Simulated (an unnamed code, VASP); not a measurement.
# CsFeF3 in two plane-wave programs, part 2 of 3

One calculation is typed for both programs; each brings its own data sets. How far apart do they land? The cell is taken from a series of runs on this material, whose earlier steps may have relaxed, scaled, displaced or heated it; both programs get it as it stands.

VASP 6.6.1 and the unnamed code.

So far: The starting structure; the unnamed code: zone-centre phonons, PBEsol.

### 3. VASP: zone-centre phonons, PBEsol

Level of this step: PBEsol, spin-polarised from a ferromagnetic start; plane waves and PAW (Cs_sv, Fe, F) (VASP).

The same cell, functional, mesh and smearing now go to VASP, with its own data sets.

Lines of VASP's logs that name or quote its potential files are left out.

INCAR reads:

```
SYSTEM = CsFeF3
PREC = Accurate
ENCUT = 600
EDIFF = 1E-08
NELM = 200
ISMEAR = 0
SIGMA = 0.15
LREAL = .FALSE.
ALGO = Normal
GGA = PS
NBANDS = 30
ISPIN = 2
MAGMOM = -0 3.43 0.09 0.09 0.09
LASPH = .TRUE.
LMAXMIX = 4
LORBIT = 11
LWAVE = .FALSE.
LCHARG = .FALSE.
ISIF = 2
IBRION = 8
GGA_COMPAT = .FALSE.
KPAR = 2
```

POSCAR reads:

```
CsFeF3
1.0
    4.2218846923      0.0000000000      0.0000000000
    0.0000000000      4.2218846923      0.0000000000
    0.0000000000      0.0000000000      4.2218846923
Cs Fe F
1 1 3
Direct
    0.0000000000      0.0000000000      0.0000000000
    0.5000000000      0.5000000000      0.5000000000
    0.0000000000      0.5000000000      0.5000000000
    0.5000000000      0.5000000000      0.0000000000
    0.5000000000      0.0000000000      0.5000000000
```

KPOINTS reads:

```
Automatic mesh
0
Gamma
8 8 8
0 0 0
```

Potentials, in the order of the species: Cs_sv, Fe and F (PBE family, release 64).

The run is started by

```bash
$ mpirun -np 2 vasp_std
```

Output:

```text
[banner, memory and clock lines left out]
running    2 mpi-ranks, on    1 nodes
 distrk:  each k-point on    1 cores,    2 groups
 distr:  one band on    1 cores,    1 groups

 POSCAR found type information on POSCAR CsFeF
 POSCAR found :  3 types and       5 ions
|                                                                             |
|               ----> ADVICE to this user running VASP <----                  |
|                                                                             |
|     You enforced a specific xc type in the INCAR file but a different       |
|     [... a line on the potential file left out ...]
|     I HOPE YOU KNOW WHAT YOU ARE DOING!                                     |
|                                                                             |

 LDA part: xc-table for (Slater+PW92), standard interpolation
 POSCAR, INCAR and KPOINTS ok, starting setup
 FFT: planning ... GRIDC
 FFT: planning ... GRID_SOFT
 FFT: planning ... GRID
 WAVECAR not read
 entering main loop
       N       E                     dE             d eps       ncg     rms          rms(c)
DAV:   1     0.369709847012E+03    0.36971E+03   -0.20374E+04  4200   0.144E+03
DAV:   2     0.791704677032E+01   -0.36179E+03   -0.33482E+03  4456   0.352E+02
DAV:   3    -0.291891709351E+02   -0.37106E+02   -0.36456E+02  5226   0.123E+02
DAV:   4    -0.300063888985E+02   -0.81722E+00   -0.81563E+00  4760   0.193E+01
DAV:   5    -0.300228503417E+02   -0.16461E-01   -0.16459E-01  4966   0.264E+00    0.153E+01
DAV:   6    -0.270561771733E+02    0.29667E+01   -0.17063E+01  5652   0.409E+01    0.171E+01
DAV:   7    -0.269645002743E+02    0.91677E-01   -0.15979E+00  5572   0.143E+01    0.912E+00
DAV:   8    -0.269200347338E+02    0.44466E-01   -0.13044E-01  5880   0.297E+00    0.516E+00
DAV:   9    -0.268946410380E+02    0.25394E-01   -0.35172E-02  5122   0.167E+00    0.337E-01
DAV:  10    -0.268951079454E+02   -0.46691E-03   -0.54301E-03  6040   0.683E-01    0.115E-01
DAV:  11    -0.268952353512E+02   -0.12741E-03   -0.40805E-04  5650   0.224E-01    0.754E-02
DAV:  12    -0.268953378022E+02   -0.10245E-03   -0.59578E-05  4994   0.584E-02    0.365E-02
DAV:  13    -0.268953520245E+02   -0.14222E-04   -0.11457E-05  5064   0.280E-02    0.486E-03
DAV:  14    -0.268953529651E+02   -0.94058E-06   -0.92769E-07  5458   0.700E-03    0.244E-03
DAV:  15    -0.268953529291E+02    0.36033E-07   -0.19550E-07  5226   0.369E-03    0.946E-04
DAV:  16    -0.268953528984E+02    0.30646E-07   -0.53123E-08  4746   0.161E-03    0.319E-04
DAV:  17    -0.268953529036E+02   -0.51396E-08   -0.37597E-09  3326   0.539E-04
   1 F= -.26895353E+02 E0= -.26869753E+02  d E =-.512004E-01  mag=     4.0000
 Linear response reoptimize wavefunctions to high precision
DAV:   1    -0.268953529189E+02   -0.15322E-07   -0.27526E-09  3900   0.317E-04
DAV:   2    -0.268953529189E+02   -0.46384E-10   -0.36222E-10  2448   0.116E-04
 Linear response DOF=           4
 Linear response progress:
  Degree of freedom:   1/  4
       N       E                     dE             d eps       ncg     rms          rms(c)
RMM:   1    -0.185413121528E+00   -0.18541E+00    0.79216E-02 19168   0.107E+00
RMM:   2    -0.185763362795E+00   -0.35024E-03   -0.33148E-03 14123   0.265E-01    0.197E-02
RMM:   3    -0.185943851716E+00   -0.18049E-03   -0.32549E-04 15333   0.649E-02    0.709E-03
RMM:   4    -0.185929338055E+00    0.14514E-04   -0.21299E-05 15778   0.195E-02    0.333E-03
RMM:   5    -0.185904183914E+00    0.25154E-04   -0.24857E-06 15772   0.644E-03    0.245E-03
RMM:   6    -0.185890099807E+00    0.14084E-04   -0.20432E-07 15996   0.182E-03    0.963E-04
RMM:   7    -0.185875803803E+00    0.14296E-04   -0.30773E-08 15956   0.752E-04    0.285E-04
RMM:   8    -0.185870620004E+00    0.51838E-05   -0.91253E-09 15984   0.319E-04    0.114E-04
RMM:   9    -0.185870534921E+00    0.85083E-07   -0.33044E-09 15818   0.131E-04    0.132E-04
RMM:  10    -0.185870432369E+00    0.10255E-06   -0.14968E-09 15824   0.453E-05    0.121E-04
RMM:  11    -0.185870278680E+00    0.15369E-06    0.99164E-10 14662   0.780E-05    0.306E-05
RMM:  12    -0.185870265374E+00    0.13306E-07   -0.56629E-10 16049   0.503E-05    0.133E-05
RMM:  13    -0.185870204986E+00    0.60388E-07   -0.10941E-09 16300   0.300E-05    0.520E-06
RMM:  14    -0.185870195468E+00    0.95180E-08   -0.38003E-12 15820   0.223E-05    0.179E-06
 first order change of Fermi-energy  -0.21778E-03
 force on displaced ion       1 direction 1 :  -3.665   0.000  -0.000
 Linear response progress:
  Degree of freedom:   2/  4
       N       E                     dE             d eps       ncg     rms          rms(c)
RMM:   1    -0.169494072553E+00   -0.16949E+00   -0.12131E-01 12866   0.241E+00
RMM:   2    -0.162956037187E+00    0.65380E-02   -0.62311E-03 12599   0.583E-01    0.111E+00
RMM:   3    -0.161449239022E+00    0.15068E-02   -0.10743E-02 12987   0.448E-01    0.520E-01
RMM:   4    -0.161958684706E+00   -0.50945E-03   -0.11763E-03 13389   0.160E-01    0.602E-02
RMM:   5    -0.161867687411E+00    0.90997E-04   -0.40985E-05 14428   0.327E-02    0.357E-02
RMM:   6    -0.161850476954E+00    0.17210E-04   -0.16150E-05 14531   0.200E-02    0.852E-03
RMM:   7    -0.161854748846E+00   -0.42719E-05   -0.13054E-06 14505   0.630E-03    0.283E-03
RMM:   8    -0.161846857827E+00    0.78910E-05   -0.17637E-07 14973   0.217E-03    0.135E-03
RMM:   9    -0.161842937200E+00    0.39206E-05   -0.48258E-08 14742   0.122E-03    0.273E-04
RMM:  10    -0.161842359672E+00    0.57753E-06   -0.93151E-09 15346   0.452E-04    0.173E-04
RMM:  11    -0.161841897511E+00    0.46216E-06   -0.33974E-09 15152   0.121E-04    0.156E-04
RMM:  12    -0.161841657061E+00    0.24045E-06   -0.31813E-09 14888   0.865E-05    0.888E-05
RMM:  13    -0.161841074918E+00    0.58214E-06    0.13410E-09 14828   0.925E-05    0.920E-05
RMM:  14    -0.161840969095E+00    0.10582E-06    0.13919E-09 14724   0.586E-05    0.452E-05
RMM:  15    -0.161840873363E+00    0.95732E-07   -0.16153E-08 14888   0.438E-05    0.544E-06
RMM:  16    -0.161840845171E+00    0.28191E-07   -0.14160E-08 16395   0.254E-05    0.290E-06
RMM:  17    -0.161840838802E+00    0.63699E-08   -0.13030E-08 15650   0.194E-05    0.113E-06
 first order change of Fermi-energy   0.10988E-02
 force on displaced ion       2 direction 1 :  -5.643   0.000  -0.000
 Linear response progress:
  Degree of freedom:   3/  4
       N       E                     dE             d eps       ncg     rms          rms(c)
RMM:   1    -0.536114219875E+00   -0.53611E+00    0.80734E-01 16855   0.331E+00
RMM:   2    -0.533430534689E+00    0.26837E-02   -0.60041E-03 12600   0.642E-01    0.132E-01
RMM:   3    -0.534790587442E+00   -0.13601E-02   -0.13812E-03 13982   0.181E-01    0.698E-02
RMM:   4    -0.535810737440E+00   -0.10201E-02   -0.25183E-04 13803   0.803E-02    0.372E-02
RMM:   5    -0.536155592994E+00   -0.34486E-03   -0.48603E-05 14798   0.319E-02    0.110E-02
RMM:   6    -0.536131679974E+00    0.23913E-04   -0.27146E-06 14823   0.812E-03    0.563E-03
RMM:   7    -0.536106236988E+00    0.25443E-04   -0.46472E-07 14866   0.393E-03    0.829E-04
RMM:   8    -0.536114780509E+00   -0.85435E-05   -0.43212E-08 15125   0.106E-03    0.335E-04
RMM:   9    -0.536115193795E+00   -0.41329E-06   -0.12122E-08 15444   0.356E-04    0.222E-04
RMM:  10    -0.536114308605E+00    0.88519E-06   -0.85195E-09 15615   0.156E-04    0.177E-04
RMM:  11    -0.536114177464E+00    0.13114E-06   -0.87635E-09 15290   0.692E-05    0.143E-04
RMM:  12    -0.536113811506E+00    0.36596E-06   -0.87775E-09 14468   0.133E-04    0.892E-05
RMM:  13    -0.536113652159E+00    0.15935E-06   -0.47907E-09 14464   0.881E-05    0.427E-05
RMM:  14    -0.536113476601E+00    0.17556E-06    0.28512E-09 15271   0.616E-05    0.124E-05
RMM:  15    -0.536113503834E+00   -0.27232E-07    0.35453E-09 16271   0.452E-05    0.386E-06
RMM:  16    -0.536113523095E+00   -0.19261E-07    0.15678E-09 15977   0.401E-05    0.173E-06
RMM:  17    -0.536113524297E+00   -0.12019E-08    0.20033E-09 15732   0.389E-05    0.545E-07
 first order change of Fermi-energy  -0.28802E-02
 force on displaced ion       3 direction 1 :  -5.289  -0.000   0.000
 Linear response progress:
  Degree of freedom:   4/  4
       N       E                     dE             d eps       ncg     rms          rms(c)
RMM:   1    -0.544181764056E+00   -0.54418E+00    0.56689E-01 27418   0.322E+00
RMM:   2    -0.535242850463E+00    0.89389E-02   -0.90928E-03 22128   0.577E-01    0.911E-02
RMM:   3    -0.536436523296E+00   -0.11937E-02   -0.62343E-04 23089   0.132E-01    0.489E-02
RMM:   4    -0.537532894821E+00   -0.10964E-02   -0.14823E-04 23032   0.588E-02    0.280E-02
RMM:   5    -0.537878971739E+00   -0.34608E-03   -0.21848E-05 23930   0.228E-02    0.676E-03
RMM:   6    -0.537856998574E+00    0.21973E-04   -0.17644E-06 24309   0.760E-03    0.291E-03
RMM:   7    -0.537854734263E+00    0.22643E-05   -0.15750E-07 25547   0.268E-03    0.663E-04
RMM:   8    -0.537855005765E+00   -0.27150E-06   -0.16293E-08 25403   0.572E-04    0.379E-04
RMM:   9    -0.537851899953E+00    0.31058E-05   -0.90793E-09 25513   0.384E-04    0.277E-04
RMM:  10    -0.537851646149E+00    0.25380E-06   -0.34986E-09 25470   0.135E-04    0.232E-04
RMM:  11    -0.537851604331E+00    0.41818E-07   -0.38160E-09 24392   0.118E-04    0.128E-04
RMM:  12    -0.537850948729E+00    0.65560E-06   -0.15378E-08 25226   0.128E-04    0.100E-04
RMM:  13    -0.537850804351E+00    0.14438E-06   -0.16514E-08 24377   0.722E-05    0.449E-05
RMM:  14    -0.537850779378E+00    0.24973E-07   -0.15480E-08 25804   0.534E-05    0.121E-05
RMM:  15    -0.537850776647E+00    0.27310E-08   -0.15758E-08 26688   0.361E-05    0.527E-06
 first order change of Fermi-energy  -0.13942E-04
 force on displaced ion       3 direction 2 :   0.000  -3.159   0.000
 Linear response finished
```

(Continued in part 3 of 3.)

[Lines on the potential files, build, host, timing and source positions are cut from VASP's logs without a mark.]

[Logs are printed without paths, hosts, clocks, repeated set-up lines and the standing remarks that a program may print on its own settings, such as how far it seeks lower states.]

[Hosts, paths, dates, database ids (printed as entryN), source tags and the programs' standing remarks are cut or masked in the printed files.]

[VASP runs that did not converge can be left out without a line of their own.]
